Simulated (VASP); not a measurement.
Here is a VASP 6.6.1 calculation.

Contents of INCAR:

```
SYSTEM = Rb11Lu4O12
  ALGO = Normal
  EDIFF = 1E-6
  ENCUT = 520
  GGA = PE
  ISIF = 2
  ISMEAR = -1
  LASPH = .TRUE.
  LCHARG = .TRUE.
  LELF = .TRUE.
  LREAL = Auto
  LVHAR = .TRUE.
  LWAVE = .FALSE.
  NBANDS = 154
  NELECT = 272.0
  NELM = 100
  PREC = Accurate
  SIGMA = 0.05
```

File KPOINTS:

```
k-points
0
G
  1 1 1
  0 0 0
```

The input POSCAR:

```
Rb11Lu4O12
1.0
    7.7958130000      0.0000000000      0.0000000000
    0.0000000000      7.3172630000      0.0000000000
   -0.7990140000      0.0000000000     11.6331740000
Rb Lu O
11 4 12
Direct
    0.1869994916      0.2875665396      0.5837357887
    0.6361862345      0.5707325266      0.7122389814
    0.0644871944      0.6860215356      0.6691123162
    0.4312720234      0.0181898614      0.8292921605
    0.9510556095      1.1254208028      0.9205742130
    0.1770882277      0.1849188693      0.1363514377
    0.6015652625      0.8193637430      0.1504232637
    0.0808495962      0.7449780061      0.2173783354
    0.8157006579      0.1810786355      0.2660151047
    0.3863751575      0.4277009040      0.3818562329
    0.7994214758      0.6244547996      0.3900311299
    0.7292028984      0.0562642070      0.5460848432
    0.2980522492      0.6024930360      0.9444885807
    0.6388177776      0.4125859628      0.0282897857
    0.3424525985      0.9295278849      0.4424158016
    0.7302247520      0.3429151036      0.5111244790
    0.4692881769      0.0743447379      0.5929594107
    0.8333586811      0.9438091811      0.6957430534
    0.2014176426      0.4092923816      0.8340458073
    0.5343738513      0.6241951396      0.9123477393
    0.1923092105      0.8771722432      0.9891023722
    0.6502448145      0.1397517077     -0.0033954620
    0.4041573362      0.5139763324      0.1230704535
    0.8240702803      0.5042869171      0.1618217006
    0.1746975721      0.1308139396      0.3657127453
    0.6287808132      0.8735233379      0.3984381219
    0.2296497890      0.6878118225      0.4834794012
```

Potentials or basis: VASP PAW PBE potentials, release 64 (Rb_sv, Lu, O).

Launch:

```bash
$ cat potpaw_PBE.64/Rb_sv/POTCAR potpaw_PBE.64/Lu/POTCAR potpaw_PBE.64/O/POTCAR > POTCAR
$ mpirun -np 1 vasp_gam > vasp.out
```

Q: Predict the band gap on the k mesh.

A: 1.26 eV, direct.

Q: Predict the largest force.

A: 4.405 eV/Å.

Forces in eV/Å, atoms in the order of the input:
```
Rb  -0.685  0.102  0.901
Rb   0.135  0.043 -0.777
Rb  -0.146  0.151  0.596
Rb   0.103  0.257  0.039
Rb   0.264 -0.545 -1.782
Rb   0.998  0.537 -0.090
Rb  -0.335  0.257 -0.596
Rb   0.397 -0.432 -0.816
Rb  -0.012  0.132  0.624
Rb   0.968 -0.019 -0.535
Rb   1.634 -1.996  0.231
Lu  -1.831  0.973  0.473
Lu  -3.378  1.057  2.623
Lu  -0.695  1.392  1.867
Lu   1.935  0.547  1.082
O    0.607 -0.653  0.015
O   -0.873 -0.955 -1.196
O    0.437 -0.069 -0.395
O   -0.562 -0.421 -0.597
O    3.446 -0.014 -0.550
O    0.258 -0.907  0.113
O   -0.132  0.326  0.877
O   -0.005 -1.097 -0.901
O   -0.119 -0.394 -0.804
O    0.060 -1.021 -0.221
O   -2.223  2.587  0.245
O   -0.248  0.162 -0.425
```

Caveat: the cell carries a net charge on a neutralising background, which shifts energy and pressure; the cell is charged against a uniform background, so pressure and absolute levels hang on convention; spin-orbit coupling is left out, which moves the levels of the heavy elements. As with any semilocal functional, this PBE gap is likely too small.

Timing: the PBE single point behind this (27 atoms in its input) took 5.7 min of wall time on one MPI rank of Intel Xeon Platinum 8559C (Emerald Rapids). The host was shared with other jobs, which can slow a run.
